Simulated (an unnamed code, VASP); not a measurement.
**Two plane-wave programs on BeCo**

```
Be Co
1.0
     2.59280    0.00000    0.00000
     0.00000    2.59280    0.00000
     0.00000    0.00000    2.59280
Be Co
1 1
Direct
  0.00000 0.00000 0.00000
  0.50000 0.50000 0.50000
```

Alike in both runs: task relaxation of cell and atoms; functional PBE; k mesh 16 × 16 × 16; occupations gaussian, width 0.2 eV; collinear spin.

|  | VASP | unnamed code |
| --- | --- | --- |
| version | VASP 6.6.1 | unnamed code |
| potentials or method | VASP PAW PBE potentials, release 64 (Be, Co) | scalar-relativistic, plane waves, PAW |
| plane-wave cutoff (eV) | 600 | 420 |
| valence electrons in the cell | 11 | 19 |

The unnamed code gave:

```
gap on the k mesh at the Fermi level, each at its own relaxed structure (eV) : none
net moment per atom (μB)                                                     : 0.18
size of the moment on the site where the two differ most (μB)                : 0.38
relaxed volume (Å³/atom)                                                     : 8.72
relaxed cell length with the largest relative difference (Å)                 : 2.593
```

Question: Estimate VASP's values.

Answer: gap on the k mesh at the Fermi level, each at its own relaxed structure (eV): none; net moment per atom (μB): 0.17; size of the moment on the site where the two differ most (μB): 0.37; relaxed volume (Å³/atom): 8.71; relaxed cell length with the largest relative difference (Å): 2.592.

Site moments also hang on the region over which each program counts them. A gap of «none» marks a metal or a gap that the smearing closes. The two sets of potentials don't hold the same shells in valence.

How long it took:

|  | VASP | unnamed code |
| --- | --- | --- |
| wall time | not given | 49 s |
| run on | 1 core | 1 thread |
| processor | AMD EPYC 9R45 (Zen 5) | Arm Neoverse N1 |
| launch command | `mpirun -np 1 vasp_std > vasp.out` | `dft run input.yaml --threads 1 --pin off --max-ram 2560MiB --backend cpu --events-out ev --progress --plain --runs-dir out` |

Each time is that of a single run on a host shared with other jobs, which can slow it. The unnamed code's time covers its whole relaxation, of 4 steps. The unnamed code was a development build.
